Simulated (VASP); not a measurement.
# Ti3Zn (Pm-3m) in VASP: single point with r2SCAN

Aim: the single point of Ti3Zn with r2SCAN.

Program: VASP 6.6.1. These are calculated values, not measurements. Logs are shortened: lines on timing, memory, paths and dates and some standing lists are left out, and cuts for length are marked.

### Step 1. The cell of the first run

The structure is cubic, space group Pm-3m (No. 221). The conventional cell has a = 4.000 Å, b = 4.000 Å, c = 4.000 Å, α = 90.00°, β = 90.00°, γ = 90.00°. Within 3.7 Å of Ti (site symmetry 4/mmm) lie 8 Ti at 2.83 Å and 4 Zn at 2.83 Å. Zn (site symmetry m-3m) has 12 Ti at 2.83 Å within 3.7 Å.

### Step 2. Single point, r2SCAN

Contents of POSCAR:

```
Ti3Zn
1.0
    3.9999320912      0.0000000000      0.0000000000
    0.0000000000      3.9999320912      0.0000000000
    0.0000000000      0.0000000000      3.9999320912
Ti Zn
3 1
Direct
    0.0000000000      0.5000000000      0.5000000000
    0.5000000000      0.0000000000      0.5000000000
    0.5000000000      0.5000000000      0.0000000000
    0.0000000000      0.0000000000      0.0000000000
```

Contents of INCAR.step1:

```
SYSTEM = Ti3Zn
PREC     = Accurate       ! precision mode
ENCUT    = 520            ! plane-wave cutoff, eV
ISMEAR   = 0              ! smearing method
SIGMA    = 0.05           ! smearing width, eV
LREAL    = .FALSE.        ! projectors in reciprocal space
LASPH    = .TRUE.         ! aspherical terms in the spheres
NELM     = 100            ! most SCF steps
NBANDS   = 32             ! bands
GGA      = PE             ! functional
ALGO     = Normal         ! electronic algorithm
EDIFF    = 1E-4           ! SCF threshold, eV
LWAVE    = .TRUE.         ! write WAVECAR
LCHARG   = .FALSE.        ! write CHGCAR
```

Contents of INCAR.step2:

```
SYSTEM = Ti3Zn
PREC     = Accurate       ! precision mode
ENCUT    = 520            ! plane-wave cutoff, eV
EDIFF    = 1E-7           ! SCF threshold, eV
ISMEAR   = 0              ! smearing method
SIGMA    = 0.05           ! smearing width, eV
LREAL    = .FALSE.        ! projectors in reciprocal space
LASPH    = .TRUE.         ! aspherical terms in the spheres
NELM     = 100            ! most SCF steps
ALGO     = Normal         ! electronic algorithm
ISIF     = 2              ! what is computed and relaxed
LWAVE    = .FALSE.        ! write WAVECAR
LCHARG   = .TRUE.         ! write CHGCAR
METAGGA  = R2SCAN         ! meta-GGA
LMIXTAU  = .TRUE.       
LELF     = .TRUE.         ! ELF
LVHAR    = .TRUE.       
NBANDS   = 32             ! bands
ISTART   = 1
```

Contents of KPOINTS:

```
regular mesh
0
G
  7 7 7
  0 0 0
```

Potentials or basis: VASP PAW PBE potentials, release 64 (Ti_sv, Zn).

Run with:

```
> cat potpaw_PBE.64/Ti_sv/POTCAR potpaw_PBE.64/Zn/POTCAR > POTCAR
> cp INCAR.step1 INCAR
> mpirun -np 1 vasp_std > vasp.out
> cp INCAR.step2 INCAR
> mpirun -np 1 vasp_std > vasp.out
```

OUTCAR:

```text
SYSTEM = Ti3Zn
   PREC = Accurate
   ENCUT = 520
   EDIFF = 1E-7
   ISMEAR = 0
   LREAL = .FALSE.
   LASPH = .TRUE.
   NELM = 100
   ISIF = 2
   METAGGA = R2SCAN
   ISTART = 1

 ion  position               nearest neighbor table
   1  0.000  0.500  0.500-   2 2.83   3 2.83   4 2.83   3 2.83   4 2.83   2 2.83   4 2.83   4 2.83
                             2 2.83   3 2.83   3 2.83   2 2.83
   2  0.500  0.000  0.500-   1 2.83   3 2.83   4 2.83   3 2.83   4 2.83   1 2.83   3 2.83   3 2.83
                             1 2.83   4 2.83   4 2.83   1 2.83
   3  0.500  0.500  0.000-   1 2.83   2 2.83   4 2.83   1 2.83   2 2.83   2 2.83   4 2.83   2 2.83
                             1 2.83   4 2.83   1 2.83   4 2.83
   4  0.000  0.000  0.000-   1 2.83   2 2.83   3 2.83   1 2.83   2 2.83   1 2.83   3 2.83   1 2.83
                             2 2.83   3 2.83   2 2.83   3 2.83

  LATTYP: Found a simple cubic cell.
 ALAT       =     3.9999320912

  Lattice vectors:

 A1 = (   3.9999320912,   0.0000000000,   0.0000000000)
 A2 = (   0.0000000000,   3.9999320912,   0.0000000000)
 A3 = (   0.0000000000,   0.0000000000,   3.9999320912)

Analysis of symmetry for initial positions (statically):
=====================================================================
 Subroutine PRICEL returns:
 Original cell was already a primitive cell.

 Routine SETGRP: Setting up the symmetry group for a
 simple cubic supercell.

 Subroutine GETGRP returns: Found 48 space group operations
 (whereof 48 operations were pure point group operations)
 out of a pool of 48 trial point group operations.

The static configuration has the point symmetry O_h .

Analysis of symmetry for dynamics (positions and initial velocities):
=====================================================================
 Subroutine PRICEL returns:
 Original cell was already a primitive cell.

 Routine SETGRP: Setting up the symmetry group for a
 simple cubic supercell.

 Subroutine GETGRP returns: Found 48 space group operations
 (whereof 48 operations were pure point group operations)
 out of a pool of 48 trial point group operations.

The dynamic configuration has the point symmetry O_h .

 Subroutine INISYM returns: Found 48 space group operations
 (whereof 48 operations are pure point group operations),
 and found     1 'primitive' translations

----------------------------------------------------------------------------------------

                                     Primitive cell

  volume of cell :      63.9967

  direct lattice vectors                    reciprocal lattice vectors
     3.999932091  0.000000000  0.000000000     0.250004244  0.000000000  0.000000000
     0.000000000  3.999932091  0.000000000     0.000000000  0.250004244  0.000000000
     0.000000000  0.000000000  3.999932091     0.000000000  0.000000000  0.250004244

  length of vectors
     3.999932091  3.999932091  3.999932091     0.250004244  0.250004244  0.250004244

  position of ions in fractional coordinates (direct lattice)
     0.000000000  0.500000000  0.500000000
     0.500000000  0.000000000  0.500000000
     0.500000000  0.500000000  0.000000000
     0.000000000  0.000000000  0.000000000

  ion indices of the primitive-cell ions
   primitive index   ion index
                 1           1
                 2           2
                 3           3
                 4           4

----------------------------------------------------------------------------------------

 KPOINTS: regular mesh

Automatic generation of k-mesh.
 Grid dimensions read from file:
 generate k-points for:    7    7    7

 Generating k-lattice:

  Cartesian coordinates                     Fractional coordinates (reciprocal lattice)
     0.035714892  0.000000000  0.000000000     0.142857143  0.000000000  0.000000000
     0.000000000  0.035714892  0.000000000     0.000000000  0.142857143  0.000000000
     0.000000000  0.000000000  0.035714892     0.000000000  0.000000000  0.142857143

  Length of vectors
     0.035714892  0.035714892  0.035714892

  Shift w.r.t. Gamma in fractional coordinates (k-lattice)
     0.000000000  0.000000000  0.000000000

 Subroutine IBZKPT returns following result:
 ===========================================

 Found     20 irreducible k-points:

 Following reciprocal coordinates:
            Coordinates               Weight
  0.000000  0.000000  0.000000      1.000000
  0.142857  0.000000  0.000000      6.000000
  0.285714  0.000000  0.000000      6.000000
  0.428571  0.000000  0.000000      6.000000
  0.142857  0.142857  0.000000     12.000000
  0.285714  0.142857  0.000000     24.000000
[... 12 lines left out ...]
  0.428571  0.428571  0.285714     24.000000
  0.428571  0.428571  0.428571      8.000000
   k-points           NKPTS =     20   k-points in BZ     NKDIM =     20   number of bands    NBANDS=     32
   number of dos      NEDOS =    301   number of ions     NIONS =      4
   total plane-waves  NPLWV =  27000
   dimension x,y,z NGX =    30 NGY =   30 NGZ =   30
   dimension x,y,z NGXF=    60 NGYF=   60 NGZF=   60
   ions per type =               3   1
   NGX,Y,Z   is equivalent  to a cutoff of  12.47, 12.47, 12.47 a.u.
   NGXF,Y,Z  is equivalent  to a cutoff of  24.94, 24.94, 24.94 a.u.
 SYSTEM =  Ti3Zn
   PREC   = accura    normal or accurate (medium, high low for compatibility)
   ISTART =      1    job   : 0-new  1-cont  2-samecut
   ICHARG =      0    charge: 1-file 2-atom 10-const
   ISPIN  =      1    spin polarized calculation?
   LNONCOLLINEAR =      F non collinear calculations
   LSORBIT =      F    spin-orbit coupling
   LASPH  =      T    aspherical Exc in radial PAW
   ENCUT  =  520.0 eV  38.22 Ry    6.18 a.u.   7.44  7.44  7.44*2*pi/ulx,y,z
   NELM   =    100;   NELMIN=  2; NELMDL=  0     # of ELM steps
   EDIFF  = 0.1E-06   stopping-criterion for ELM
   LREAL  =      F    real-space projection
   EDIFFG = 0.1E-05   stopping-criterion for IOM
   NSW    =      0    number of steps for IOM
   IBRION =     -1    ionic relax: 0-MD 1-quasi-New 2-CG
   NFREE  =      0    steps in history (QN), initial steepest desc. (CG)
   ISIF   =      2    stress and relaxation
   ISYM   =      2    0-nonsym 1-usesym 2-fastsym
   POTIM  = 0.5000    time-step for ionic-motion
   TEBEG  =    0.0;   TEEND  =   0.0 temperature during run
   PSTRESS=    0.0 pullay stress
   NELECT =      48.0000    total number of electrons
   NUPDOWN=      -1.0000    fix difference up-down
   EMIN   =  10.00;   EMAX   =-10.00  energy-range for DOS
   EFERMI =   0.00;   METHOD = LEGACY
   ISMEAR =     0;   SIGMA  =   0.05  broadening in eV -4-tet -1-fermi 0-gaus
   EFERMI_NEDOS =   21; number of points for ismear=-14 and -15
   IALGO  =     38    algorithm
   IMIX   =      4    mixing-type and parameters
     AMIX     =   0.40;   BMIX     =  1.00
     AMIX_MAG =   1.60;   BMIX_MAG =  1.00
  volume/ion in A,a.u.               =      16.00       107.97
  Fermi-wavevector in a.u.,A,eV,Ry     =   1.487428  2.810831 30.102102  2.212442
  Thomas-Fermi vector in A             =   2.600590
   LORBIT       =      0    0 simple, 1 ext, 2 COOP (PROOUT), +10 PAW based schemes
   METAGGA = R2SCAN    functional components
   LHFCALC =     F    Hartree Fock is set to
   AEXX    =    0.0000 exact exchange contribution
   IVDW    =     0    specifies the selected vdW correction
   LEPSILON=     F    determine dielectric tensor
   LRPA    =     F    only Hartree local field effects (RPA)
 non-spin polarized calculation
 Gauss-broadening in eV      SIGMA  =   0.05
  energy-cutoff  :      520.00
  volume of cell :       64.00
 maximum number of plane-waves:      1743
 NGX is ok and might be reduce to    30
   NGX = 15   NGY = 15   NGZ = 15

 number of electron      48.0000031 magnetization

 Free energy of the ion-electron system (eV)
  ---------------------------------------------------
  ext. energy  EPLUGINS =         0.00000000
  ---------------------------------------------------
  free energy    TOTEN  =       -48.20523998 eV

  energy without entropy =      -48.19763428  energy(sigma->0) =      -48.20143713

 E-fermi :   7.3292     XC(G=0): -12.7453

 val. band max:        7.3197037484   @ k =   0.2857   0.2857   0.2857
 cond. band min:       7.3506495471   @ k =   0.2857   0.2857   0.1429
 fundamental gap:      0.0309457987
 Fermi energy:         7.3292067098

 k-point     1 :       0.0000    0.0000    0.0000
  band No.  band energies     occupation
      1     -51.6105      2.00000
      2     -51.4348      2.00000
      3     -51.4348      2.00000
      4     -27.0400      2.00000
      5     -27.0400      2.00000
      6     -27.0400      2.00000
[... 24 lines left out ...]
     31      10.8913      0.00000
     32      10.8913      0.00000

 k-point     2 :       0.1429    0.0000    0.0000
  band No.  band energies     occupation
      1     -51.6028      2.00000
      2     -51.4425      2.00000
      3     -51.4346      2.00000
      4     -27.0231      2.00000
      5     -27.0231      2.00000
      6     -27.0158      2.00000
[... 24 lines left out ...]
     31      10.6807      0.00000
     32      10.8883      0.00000

 k-point     3 :       0.2857    0.0000    0.0000
  band No.  band energies     occupation
      1     -51.5820      2.00000
      2     -51.4632      2.00000
      3     -51.4344      2.00000
      4     -26.9789      2.00000
      5     -26.9789      2.00000
      6     -26.9478      2.00000
[... 24 lines left out ...]
     31      10.0872      0.00000
     32      10.6621      0.00000

 k-point     4 :       0.4286    0.0000    0.0000
  band No.  band energies     occupation
      1     -51.5571      2.00000
      2     -51.4880      2.00000
      3     -51.4342      2.00000
      4     -26.9317      2.00000
      5     -26.9317      2.00000
      6     -26.8595      2.00000
[... 514 lines left out ...]
     31      10.0339      0.00000
     32      10.1685      0.00000

 k-point    19 :       0.4286    0.4286    0.2857
  band No.  band energies     occupation
      1     -51.5052      2.00000
      2     -51.4892      2.00000
      3     -51.4820      2.00000
      4     -27.1085      2.00000
      5     -27.0215      2.00000
      6     -26.9703      2.00000
[... 24 lines left out ...]
     31      10.1102      0.00000
     32      10.1737      0.00000

 k-point    20 :       0.4286    0.4286    0.4286
  band No.  band energies     occupation
      1     -51.4977      2.00000
      2     -51.4889      2.00000
      3     -51.4889      2.00000
      4     -27.1660      2.00000
      5     -27.0226      2.00000
      6     -27.0196      2.00000
[... 24 lines left out ...]
     31       9.9686      0.00000
     32      10.1613      0.00000

------------------------ aborting loop because EDIFF is reached ----------------------------------------

  FORCE on cell =-STRESS in cart. coord.  units (eV):
  Direction    XX          YY          ZZ          XY          YZ          ZX
  --------------------------------------------------------------------------------------
  -------------------------------------------------------------------------------------
  Total        0.1945865      0.1945865      0.1945865      0.0000000      0.0000000     -0.0000000
  in kB        4.8715306      4.8715306      4.8715306      0.0000000      0.0000000     -0.0000000
  external PRESSURE =       4.8715306 kB  Pullay stress =       0.0000000 kB

 VOLUME and BASIS-vectors are now :
 -----------------------------------------------------------------------------
  energy-cutoff  :      520.00
  volume of cell :       64.00
      direct lattice vectors                 reciprocal lattice vectors
     3.999932091  0.000000000  0.000000000     0.250004244  0.000000000  0.000000000
     0.000000000  3.999932091  0.000000000     0.000000000  0.250004244  0.000000000
     0.000000000  0.000000000  3.999932091     0.000000000  0.000000000  0.250004244

 POSITION                                       TOTAL-FORCE (eV/Angst)
 -----------------------------------------------------------------------------------
      0.00000      1.99997      1.99997         0.000000      0.000000      0.000000
      1.99997      0.00000      1.99997         0.000000      0.000000      0.000000
      1.99997      1.99997      0.00000         0.000000      0.000000      0.000000
      0.00000      0.00000      0.00000         0.000000      0.000000      0.000000
 -----------------------------------------------------------------------------------
    total drift:                                0.000000      0.000000     -0.000000

  FREE ENERGIE OF THE ION-ELECTRON SYSTEM (eV)
  ---------------------------------------------------
  free  energy   TOTEN  =       -48.2052399834 eV

  energy  without entropy=      -48.1976342752  energy(sigma->0) =      -48.20143713
```

Wall time 2.2 min (1 thread of Intel Xeon Platinum 8488C (Sapphire Rapids), shared host); peak memory 0.18 GiB.

Results:

```
Free energy            : -48.2052 eV
Pressure               : 0.5 GPa
Band gap on the k mesh : zero (bands 24 and 25 overlap by 0.28 eV)
```

Caveat: the PAW data sets were made with another functional, which shifts forces and pressure a little.

The gap in the log of VASP goes by the Fermi energy; the results here count the filled bands.